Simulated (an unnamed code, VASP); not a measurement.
# Ge (Germanium) in two plane-wave programs, part 3 of 3

Wanted: the spread between two codes on one cell, functional and k mesh. The cell is taken from a series of runs on this material, whose earlier steps may have relaxed, scaled, displaced or heated it; both programs get it as it stands.

VASP 6.6.1 and the unnamed code.

So far. Step 3 (VASP: single point, r2SCAN, spin-orbit coupling, pair 1): The run ends at a pressure of 0.78 GPa, with forces up to 0.0070 eV/Å.

## (5) the unnamed code: single point, r2SCAN, spin-orbit coupling, pair 2

Level of this step: the unnamed code beside VASP: Kohn-Sham DFT, plane waves, r2SCAN, spin-orbit coupling (unnamed code).

With cell and atoms fixed, the geometry can't cause a difference; cores, projectors, grids and the points listed under the comparison can. The cell compared in this pair holds 45.16 Å³, against 45.01 Å³ for the pair before.

The cell is taken from a series of runs on this material, whose earlier steps may have relaxed, scaled, displaced or heated it; both programs get it as it stands.

Input file input.yaml:

```yaml
crystal:
  lattice:
    - [-0.0217263678, 2.8148470942, 2.8501245808]
    - [2.8148470942, -0.0217263678, 2.8501245808]
    - [2.7931207264, 2.7931207264, 0.0]
  atoms:
    - { symbol: Ge, position: [0.4990621396, 0.4990621396, 0.5009378604] }
    - { symbol: Ge, position: [0.7509378604, 0.7509378604, 0.7490621396] }
kpoints:
  mp_grid: { grid: [8, 8, 8] }
hamiltonian:
  xc: r2scan
  pseudopotentials: { kind: paw_fr, paw: { folder: soft_1 } }
scf:
  occupations: { method: gaussian, width: 0.01 }
  n_extra_bands: 16
output:
  eigenvalues: true
  eigenstates:
    kpoints:
      - [0.0, 0.0, 0.0]
      - [-2.7663e-05, 0.003583975, 0.003556312]
      - [0.003583975, -2.7663e-05, 0.003556312]
      - [0.003628891, 0.003628891, 0.0]
      - [0.002514692, 0.002514692, 0.005029384]
      - [-0.002553813, 0.002553813, 0.0]
      - [0.002546453, 0.005100266, 0.002514692]
      - [-0.002585574, -3.1761e-05, 0.002514692]
      - [0.005100266, 0.002546453, 0.002514692]
      - [-3.1761e-05, -0.002585574, 0.002514692]
      - [0.004148379, 0.004148379, 0.004106475]
      - [-4.1904e-05, -4.1904e-05, 0.004106475]
      - [9.961e-06, 0.004180321, 0.0]
      - [0.004180321, 9.961e-06, 0.0]
      - [2.7663e-05, -0.003583975, -0.003556312]
      - [-0.003583975, 2.7663e-05, -0.003556312]
      - [-0.003628891, -0.003628891, 0.0]
      - [-0.002514692, -0.002514692, -0.005029384]
      - [0.002553813, -0.002553813, 0.0]
      - [-0.002546453, -0.005100266, -0.002514692]
      - [0.002585574, 3.1761e-05, -0.002514692]
      - [-0.005100266, -0.002546453, -0.002514692]
      - [3.1761e-05, 0.002585574, -0.002514692]
      - [-0.004148379, -0.004148379, -0.004106475]
      - [4.1904e-05, 4.1904e-05, -0.004106475]
      - [-9.961e-06, -0.004180321, 0.0]
      - [-0.004180321, -9.961e-06, 0.0]
      - [-0.000103736, 0.013439905, 0.013336169]
      - [0.013439905, -0.000103736, 0.013336169]
      - [0.013608342, 0.013608342, 0.0]
      - [0.009430096, 0.009430096, 0.018860191]
      - [-0.0095768, 0.0095768, 0.0]
      - [0.009549199, 0.019125999, 0.009430096]
      - [-0.009695903, -0.000119103, 0.009430096]
      - [0.019125999, 0.009549199, 0.009430096]
      - [-0.000119103, -0.009695903, 0.009430096]
      - [0.015556421, 0.015556421, 0.015399282]
      - [-0.000157139, -0.000157139, 0.015399282]
      - [3.7356e-05, 0.015676205, 0.0]
      - [0.015676205, 3.7356e-05, 0.0]
      - [0.000103736, -0.013439905, -0.013336169]
      - [-0.013439905, 0.000103736, -0.013336169]
      - [-0.013608342, -0.013608342, 0.0]
      - [-0.009430096, -0.009430096, -0.018860191]
      - [0.0095768, -0.0095768, 0.0]
      - [-0.009549199, -0.019125999, -0.009430096]
      - [0.009695903, 0.000119103, -0.009430096]
      - [-0.019125999, -0.009549199, -0.009430096]
      - [0.000119103, 0.009695903, -0.009430096]
      - [-0.015556421, -0.015556421, -0.015399282]
      - [0.000157139, 0.000157139, -0.015399282]
      - [-3.7356e-05, -0.015676205, 0.0]
      - [-0.015676205, -3.7356e-05, 0.0]
      - [0.0, 0.5, 0.0]
      - [-2.7663e-05, 0.503583975, 0.003556312]
      - [0.003583975, 0.499972337, 0.003556312]
      - [0.003628891, 0.503628891, 0.0]
      - [0.002514692, 0.502514692, 0.005029384]
      - [-0.002553813, 0.502553813, 0.0]
      - [0.002546453, 0.505100266, 0.002514692]
      - [-0.002585574, 0.499968239, 0.002514692]
      - [0.005100266, 0.502546453, 0.002514692]
      - [-3.1761e-05, 0.497414426, 0.002514692]
      - [0.004148379, 0.504148379, 0.004106475]
      - [-4.1904e-05, 0.499958096, 0.004106475]
      - [9.961e-06, 0.504180321, 0.0]
      - [0.004180321, 0.500009961, 0.0]
      - [2.7663e-05, 0.496416025, -0.003556312]
      - [-0.003583975, 0.500027663, -0.003556312]
      - [-0.003628891, 0.496371109, 0.0]
      - [-0.002514692, 0.497485308, -0.005029384]
      - [0.002553813, 0.497446187, 0.0]
      - [-0.002546453, 0.494899734, -0.002514692]
      - [0.002585574, 0.500031761, -0.002514692]
      - [-0.005100266, 0.497453547, -0.002514692]
      - [3.1761e-05, 0.502585574, -0.002514692]
      - [-0.004148379, 0.495851621, -0.004106475]
      - [4.1904e-05, 0.500041904, -0.004106475]
      - [-9.961e-06, 0.495819679, 0.0]
      - [-0.004180321, 0.499990039, 0.0]
      - [-0.000103736, 0.513439905, 0.013336169]
      - [0.013439905, 0.499896264, 0.013336169]
      - [0.013608342, 0.513608342, 0.0]
      - [0.009430096, 0.509430096, 0.018860191]
      - [-0.0095768, 0.5095768, 0.0]
      - [0.009549199, 0.519125999, 0.009430096]
      - [-0.009695903, 0.499880897, 0.009430096]
      - [0.019125999, 0.509549199, 0.009430096]
      - [-0.000119103, 0.490304097, 0.009430096]
      - [0.015556421, 0.515556421, 0.015399282]
      - [-0.000157139, 0.499842861, 0.015399282]
      - [3.7356e-05, 0.515676205, 0.0]
      - [0.015676205, 0.500037356, 0.0]
      - [0.000103736, 0.486560095, -0.013336169]
      - [-0.013439905, 0.500103736, -0.013336169]
      - [-0.013608342, 0.486391658, 0.0]
[... 11 lines left out ...]
      - [0.0, 0.0, 0.5]
      - [-2.7663e-05, 0.003583975, 0.503556312]
      - [0.003583975, -2.7663e-05, 0.503556312]
      - [0.003628891, 0.003628891, 0.5]
      - [0.002514692, 0.002514692, 0.505029384]
      - [-0.002553813, 0.002553813, 0.5]
      - [0.002546453, 0.005100266, 0.502514692]
      - [-0.002585574, -3.1761e-05, 0.502514692]
      - [0.005100266, 0.002546453, 0.502514692]
      - [-3.1761e-05, -0.002585574, 0.502514692]
      - [0.004148379, 0.004148379, 0.504106475]
      - [-4.1904e-05, -4.1904e-05, 0.504106475]
      - [9.961e-06, 0.004180321, 0.5]
      - [0.004180321, 9.961e-06, 0.5]
      - [2.7663e-05, -0.003583975, 0.496443688]
      - [-0.003583975, 2.7663e-05, 0.496443688]
      - [-0.003628891, -0.003628891, 0.5]
      - [-0.002514692, -0.002514692, 0.494970616]
      - [0.002553813, -0.002553813, 0.5]
      - [-0.002546453, -0.005100266, 0.497485308]
      - [0.002585574, 3.1761e-05, 0.497485308]
      - [-0.005100266, -0.002546453, 0.497485308]
      - [3.1761e-05, 0.002585574, 0.497485308]
      - [-0.004148379, -0.004148379, 0.495893525]
      - [4.1904e-05, 4.1904e-05, 0.495893525]
      - [-9.961e-06, -0.004180321, 0.5]
      - [-0.004180321, -9.961e-06, 0.5]
      - [-0.000103736, 0.013439905, 0.513336169]
      - [0.013439905, -0.000103736, 0.513336169]
      - [0.013608342, 0.013608342, 0.5]
      - [0.009430096, 0.009430096, 0.518860191]
      - [-0.0095768, 0.0095768, 0.5]
      - [0.009549199, 0.019125999, 0.509430096]
      - [-0.009695903, -0.000119103, 0.509430096]
      - [0.019125999, 0.009549199, 0.509430096]
      - [-0.000119103, -0.009695903, 0.509430096]
      - [0.015556421, 0.015556421, 0.515399282]
      - [-0.000157139, -0.000157139, 0.515399282]
      - [3.7356e-05, 0.015676205, 0.5]
      - [0.015676205, 3.7356e-05, 0.5]
      - [0.000103736, -0.013439905, 0.486663831]
      - [-0.013439905, 0.000103736, 0.486663831]
      - [-0.013608342, -0.013608342, 0.5]
      - [-0.009430096, -0.009430096, 0.481139809]
      - [0.0095768, -0.0095768, 0.5]
      - [-0.009549199, -0.019125999, 0.490569904]
      - [0.009695903, 0.000119103, 0.490569904]
      - [-0.019125999, -0.009549199, 0.490569904]
      - [0.000119103, 0.009695903, 0.490569904]
      - [-0.015556421, -0.015556421, 0.484600718]
      - [0.000157139, 0.000157139, 0.484600718]
      - [-3.7356e-05, -0.015676205, 0.5]
      - [-0.015676205, -3.7356e-05, 0.5]
      - [2.4678e-05, 0.402798619, 0.402823297]
      - [-2.985e-06, 0.406382594, 0.406379609]
      - [0.003608652, 0.402770956, 0.406379609]
      - [0.003653569, 0.40642751, 0.402823297]
      - [0.00253937, 0.405313311, 0.407852681]
      - [-0.002529136, 0.405352433, 0.402823297]
      - [0.002571131, 0.407898886, 0.405337989]
      - [-0.002560896, 0.402766858, 0.405337989]
      - [0.005124944, 0.405345072, 0.405337989]
      - [-7.083e-06, 0.400213045, 0.405337989]
      - [0.004173057, 0.406946998, 0.406929772]
      - [-1.7226e-05, 0.402756715, 0.406929772]
      - [3.4639e-05, 0.40697894, 0.402823297]
      - [0.004204999, 0.402808581, 0.402823297]
      - [5.2341e-05, 0.399214645, 0.399266985]
      - [-0.003559297, 0.402826282, 0.399266985]
      - [-0.003604214, 0.399169728, 0.402823297]
      - [-0.002490014, 0.400283927, 0.397793913]
      - [0.002578491, 0.400244806, 0.402823297]
      - [-0.002521775, 0.397698353, 0.400308605]
      - [0.002610252, 0.40283038, 0.400308605]
      - [-0.005075589, 0.400252166, 0.400308605]
      - [5.6439e-05, 0.405384193, 0.400308605]
      - [-0.004123701, 0.39865024, 0.398716822]
      - [6.6582e-05, 0.402840523, 0.398716822]
      - [1.4716e-05, 0.398618298, 0.402823297]
      - [-0.004155643, 0.402788658, 0.402823297]
      - [-7.9058e-05, 0.416238524, 0.416159466]
      - [0.013464583, 0.402694883, 0.416159466]
      - [0.01363302, 0.416406962, 0.402823297]
      - [0.009454773, 0.412228715, 0.421683488]
      - [-0.009552122, 0.412375419, 0.402823297]
      - [0.009573877, 0.421924618, 0.412253393]
      - [-0.009671226, 0.402679516, 0.412253393]
      - [0.019150677, 0.412347818, 0.412253393]
      - [-9.4426e-05, 0.393102716, 0.412253393]
      - [0.015581099, 0.41835504, 0.418222579]
      - [-0.000132462, 0.40264148, 0.418222579]
      - [6.2033e-05, 0.418474824, 0.402823297]
      - [0.015700883, 0.402835975, 0.402823297]
      - [0.000128414, 0.389358714, 0.389487128]
      - [-0.013415227, 0.402902355, 0.389487128]
      - [-0.013583665, 0.389190277, 0.402823297]
      - [-0.009405418, 0.393368524, 0.383963106]
      - [0.009601478, 0.393221819, 0.402823297]
      - [-0.009524521, 0.38367262, 0.393393201]
      - [0.009720581, 0.402917723, 0.393393201]
      - [-0.019101321, 0.39324942, 0.393393201]
      - [0.000143781, 0.412494523, 0.393393201]
      - [-0.015531743, 0.387242198, 0.387424015]
      - [0.000181817, 0.402955759, 0.387424015]
      - [-1.2678e-05, 0.387122414, 0.402823297]
      - [-0.015651527, 0.402761264, 0.402823297]
      - [0.409948924, 0.409948924, 0.0]
      - [0.409921262, 0.413532899, 0.003556312]
      - [0.413532899, 0.409921262, 0.003556312]
      - [0.413577816, 0.413577816, 0.0]
      - [0.412463617, 0.412463617, 0.005029384]
      - [0.407395111, 0.412502738, 0.0]
      - [0.412495377, 0.415049191, 0.002514692]
      - [0.40736335, 0.409917164, 0.002514692]
      - [0.415049191, 0.412495377, 0.002514692]
      - [0.409917164, 0.40736335, 0.002514692]
      - [0.414097303, 0.414097303, 0.004106475]
      - [0.409907021, 0.409907021, 0.004106475]
      - [0.409958886, 0.414129246, 0.0]
      - [0.414129246, 0.409958886, 0.0]
      - [0.409976587, 0.40636495, -0.003556312]
      - [0.40636495, 0.409976587, -0.003556312]
      - [0.406320033, 0.406320033, 0.0]
      - [0.407434232, 0.407434232, -0.005029384]
      - [0.412502738, 0.407395111, 0.0]
      - [0.407402471, 0.404848658, -0.002514692]
      - [0.412534499, 0.409980685, -0.002514692]
      - [0.404848658, 0.407402471, -0.002514692]
      - [0.409980685, 0.412534499, -0.002514692]
      - [0.405800545, 0.405800545, -0.004106475]
      - [0.409990828, 0.409990828, -0.004106475]
      - [0.409938963, 0.405768603, 0.0]
      - [0.405768603, 0.409938963, 0.0]
      - [0.409845189, 0.423388829, 0.013336169]
      - [0.423388829, 0.409845189, 0.013336169]
      - [0.423557267, 0.423557267, 0.0]
      - [0.41937902, 0.41937902, 0.018860191]
      - [0.400372124, 0.419525725, 0.0]
      - [0.419498123, 0.429074924, 0.009430096]
      - [0.400253021, 0.409829821, 0.009430096]
      - [0.429074924, 0.419498123, 0.009430096]
      - [0.409829821, 0.400253021, 0.009430096]
      - [0.425505345, 0.425505345, 0.015399282]
      - [0.409791785, 0.409791785, 0.015399282]
      - [0.40998628, 0.425625129, 0.0]
      - [0.425625129, 0.40998628, 0.0]
      - [0.41005266, 0.39650902, -0.013336169]
      - [0.39650902, 0.41005266, -0.013336169]
      - [0.396340582, 0.396340582, 0.0]
      - [0.400518829, 0.400518829, -0.018860191]
      - [0.419525725, 0.400372124, 0.0]
      - [0.400399725, 0.390822925, -0.009430096]
      - [0.419644828, 0.410068028, -0.009430096]
      - [0.390822925, 0.400399725, -0.009430096]
      - [0.410068028, 0.419644828, -0.009430096]
      - [0.394392503, 0.394392503, -0.015399282]
      - [0.410106064, 0.410106064, -0.015399282]
      - [0.409911569, 0.39427272, 0.0]
      - [0.39427272, 0.409911569, 0.0]
      - [0.0, 0.0, 0.0]
      - [-2.7663e-05, 0.003583975, 0.003556312]
      - [0.003583975, -2.7663e-05, 0.003556312]
      - [0.003628891, 0.003628891, 0.0]
      - [0.002514692, 0.002514692, 0.005029384]
      - [-0.002553813, 0.002553813, 0.0]
      - [0.002546453, 0.005100266, 0.002514692]
      - [-0.002585574, -3.1761e-05, 0.002514692]
      - [0.005100266, 0.002546453, 0.002514692]
      - [-3.1761e-05, -0.002585574, 0.002514692]
      - [0.004148379, 0.004148379, 0.004106475]
      - [-4.1904e-05, -4.1904e-05, 0.004106475]
      - [9.961e-06, 0.004180321, 0.0]
      - [0.004180321, 9.961e-06, 0.0]
      - [2.7663e-05, -0.003583975, -0.003556312]
      - [-0.003583975, 2.7663e-05, -0.003556312]
      - [-0.003628891, -0.003628891, 0.0]
      - [-0.002514692, -0.002514692, -0.005029384]
      - [0.002553813, -0.002553813, 0.0]
      - [-0.002546453, -0.005100266, -0.002514692]
      - [0.002585574, 3.1761e-05, -0.002514692]
      - [-0.005100266, -0.002546453, -0.002514692]
      - [3.1761e-05, 0.002585574, -0.002514692]
      - [-0.004148379, -0.004148379, -0.004106475]
      - [4.1904e-05, 4.1904e-05, -0.004106475]
      - [-9.961e-06, -0.004180321, 0.0]
      - [-0.004180321, -9.961e-06, 0.0]
      - [-0.000103736, 0.013439905, 0.013336169]
      - [0.013439905, -0.000103736, 0.013336169]
      - [0.013608342, 0.013608342, 0.0]
      - [0.009430096, 0.009430096, 0.018860191]
      - [-0.0095768, 0.0095768, 0.0]
      - [0.009549199, 0.019125999, 0.009430096]
      - [-0.009695903, -0.000119103, 0.009430096]
      - [0.019125999, 0.009549199, 0.009430096]
      - [-0.000119103, -0.009695903, 0.009430096]
      - [0.015556421, 0.015556421, 0.015399282]
      - [-0.000157139, -0.000157139, 0.015399282]
      - [3.7356e-05, 0.015676205, 0.0]
      - [0.015676205, 3.7356e-05, 0.0]
      - [0.000103736, -0.013439905, -0.013336169]
      - [-0.013439905, 0.000103736, -0.013336169]
      - [-0.013608342, -0.013608342, 0.0]
      - [-0.009430096, -0.009430096, -0.018860191]
      - [0.0095768, -0.0095768, 0.0]
      - [-0.009549199, -0.019125999, -0.009430096]
      - [0.009695903, 0.000119103, -0.009430096]
      - [-0.019125999, -0.009549199, -0.009430096]
      - [0.000119103, 0.009695903, -0.009430096]
      - [-0.015556421, -0.015556421, -0.015399282]
      - [0.000157139, 0.000157139, -0.015399282]
      - [-3.7356e-05, -0.015676205, 0.0]
      - [-0.015676205, -3.7356e-05, 0.0]
magnetization:
  noncollinear: true
  spin_orbit: true
checkpoint:
  read: start.run
  write: ck
  compress: false
  write_wavefunctions: false
  write_every: 100000
```

The run is started by

```console
dft run input.yaml --threads 4 --pin off --max-ram 9216MiB --backend cpu --events-out ev --progress --plain --runs-dir out
```

Numbers of over 12 decimals in the logs are rounded to 6 here.

What it wrote:

```text
[...]
Crystal: 2 atoms, lattice volume = 45.162 Å³
Basis set: ecut = 500 eV, 1159 PW (Γ), exchange–correlation on 120×120×120 points (64 copies of the dense FFT grid, shifted against one another)
Bands: 44, of which v1, the nominal top of the filled ones, is band 28 counted from 1 (27 counted from 0)
Symmetry: 8 space group operations + 8 with time reversal
[...]
k-point 0: bands = [... 24 lower, 8.4237, 8.4237, 8.5442, 8.5442, 8.8378, 8.8378, 10.9446, 10.9446, ... 12 higher]
  k-point 1: bands = [... 24 lower, 7.9056, 7.9056, 8.0914, 8.0914, 9.6637, 9.6637, 11.4645, 11.4645, ... 12 higher]
  k-point 2: bands = [... 24 lower, 7.3185, 7.3185, 7.5039, 7.5039, 9.2751, 9.2751, 12.1620, 12.1620, ... 12 higher]
  k-point 94: bands = [... 24 lower, 5.1132, 5.1132, 5.3053, 5.3053, 9.3053, 9.3053, 9.5682, 9.5682, ... 12 higher]
[key lines of the parts left out:]
SCF converged after 2 iterations
Magnetization: |M| = 0.0000 μB,  M = (+0.0000, +0.0000, +0.0000) μB
Free energy (F): -8600.352188 eV
Fermi energy:    8.657056 eV
```

It took 79 s on 4 threads of Intel Xeon at 2.50GHz (Skylake/Cascade Lake), shared host; peak memory 1.1 GiB.

## (6) VASP: single point, r2SCAN, spin-orbit coupling, pair 2

The same cell, functional, mesh and smearing now go to VASP, with its own data sets.

Input file INCAR:

```
SYSTEM = Ge
PREC = Accurate
ENCUT = 450
EDIFF = 1E-06
NELM = 200
ISMEAR = 0
SIGMA = 0.01
LREAL = .FALSE.
ALGO = Normal
METAGGA = R2SCAN
LASPH = .TRUE.
LNONCOLLINEAR = .TRUE.
MAGMOM = 0 0 0 0 0 0
NBANDS = 40
GGA_COMPAT = .FALSE.
LSORBIT = .TRUE.
LORBIT = 11
LWAVE = .FALSE.
LCHARG = .FALSE.
ISIF = 2
EFERMI = MIDGAP
LMIXTAU = .TRUE.
KPAR = 2
```

Input file POSCAR:

```
Ge
1.0
   -0.0217263678      2.8148470942      2.8501245808
    2.8148470942     -0.0217263678      2.8501245808
    2.7931207264      2.7931207264      0.0000000000
Ge
2
Direct
    0.4990621396      0.4990621396      0.5009378604
    0.7509378604      0.7509378604      0.7490621396
```

Input file KPOINTS:

```
Automatic mesh
0
Gamma
8 8 8
0 0 0
```

PAW data sets: Ge_d (PBE family, release 64).

The run is started by

```console
mpirun -np 2 vasp_ncl
```

What it wrote:

```text
[banner, memory and clock lines left out]
running    2 mpi-ranks, on    1 nodes
[...]
[... a notice as in an earlier step ...]

 LDA part: xc-table for (None), standard interpolation
 POSCAR, INCAR and KPOINTS ok, starting setup
[...]
entering main loop
       N       E                     dE             d eps       ncg     rms          rms(c)
DAV:   1     0.241554389495E+03    0.24155E+03   -0.12816E+04  9488   0.368E+03
DAV:   2     0.175488777377E+02   -0.22401E+03   -0.21442E+03  7600   0.847E+02
DAV:   3    -0.276698534800E+02   -0.45219E+02   -0.44715E+02  8600   0.198E+02
DAV:   4    -0.303810911469E+02   -0.27112E+01   -0.27078E+01  8728   0.571E+01
[...]
DAV:  16    -0.277435797684E+02   -0.13270E-04   -0.22855E-06  6416   0.140E-02    0.997E-04
DAV:  17    -0.277435810949E+02   -0.13265E-05   -0.18646E-07  5536   0.513E-03    0.502E-04
DAV:  18    -0.277435820470E+02   -0.95209E-06   -0.19921E-07  5408   0.402E-03
   1 F= -.27743582E+02 E0= -.27743582E+02  d E =-.500744E-48  mag=    -0.0000     0.0000    -0.0000
```

Parts of OUTCAR (step 6):

```text
  Total        0.2454902      0.2454902     -0.0532967      0.3006862      0.0000000      0.0000000
  in kB        8.7089762      8.7089762     -1.8907457     10.6671043      0.0000000      0.0000000
  external PRESSURE =       5.1757356 kB  Pullay stress =       0.0000000 kB

 POSITION                                       TOTAL-FORCE (eV/Angst)
 -----------------------------------------------------------------------------------
      2.79312      2.79312      2.84478         0.000000      0.000000     -0.004474
      4.18968      4.18968      4.28053         0.000000      0.000000      0.004474
 -----------------------------------------------------------------------------------
    total drift:                                0.000000      0.000000      0.000000

  FREE ENERGIE OF THE ION-ELECTRON SYSTEM (eV)
  ---------------------------------------------------
  free  energy   TOTEN  =       -27.7435820470 eV

  energy  without entropy=      -27.7435820470  energy(sigma->0) =      -27.74358205

 magnetization (x)
# of ion       s       p       d       tot
------------------------------------------
    1        0.000   0.000   0.000   0.000
    2        0.000   0.000   0.000   0.000
--------------------------------------------------
tot          0.000   0.000   0.000   0.000

 magnetization (y)
# of ion       s       p       d       tot
------------------------------------------
    1        0.000   0.000   0.000   0.000
    2        0.000   0.000   0.000   0.000
--------------------------------------------------
tot          0.000   0.000   0.000   0.000

[... 2 parts as in an earlier step ...]

[... 2 further parts left out ...]
[key lines of the parts left out:]
E-fermi :   5.0921
```

The run ends at a pressure of 0.52 GPa, with forces up to 0.0045 eV/Å.

## (7) Differences

Compared:

```
              quantity  unnamed  VASP  difference
gap on the k mesh (eV)   0.226  0.201      +0.025
```

A gap on the mesh is an upper bound, since the band edges may lie between its points.

## (8) Summary of results

| Quantity | Value |
| --- | --- |
| difference in gap on the k mesh (single point, r2SCAN, spin-orbit coupling, pair 1) | 0.025 eV |
| difference in gap on the k mesh (single point, r2SCAN, spin-orbit coupling, pair 2) | 0.025 eV |

In words: The difference in gap on the k mesh is 0.025 eV (single point, r2SCAN, spin-orbit coupling, pair 1), within the 0.08 eV picked in this series as the mark of a large difference. How closely two codes agree says nothing of how well the functional describes the real material.

[Lines on the potential files, build, host, timing and source positions are cut from VASP's logs without a mark.]

[Logs are printed without paths, hosts, clocks, repeated set-up lines and the standing remarks that a program may print on its own settings, such as how far it seeks lower states.]

[Hosts, paths, dates, database ids (printed as entryN), source tags and the programs' standing remarks are cut or masked in the printed files.]

[VASP runs that did not converge can be left out without a line of their own.]
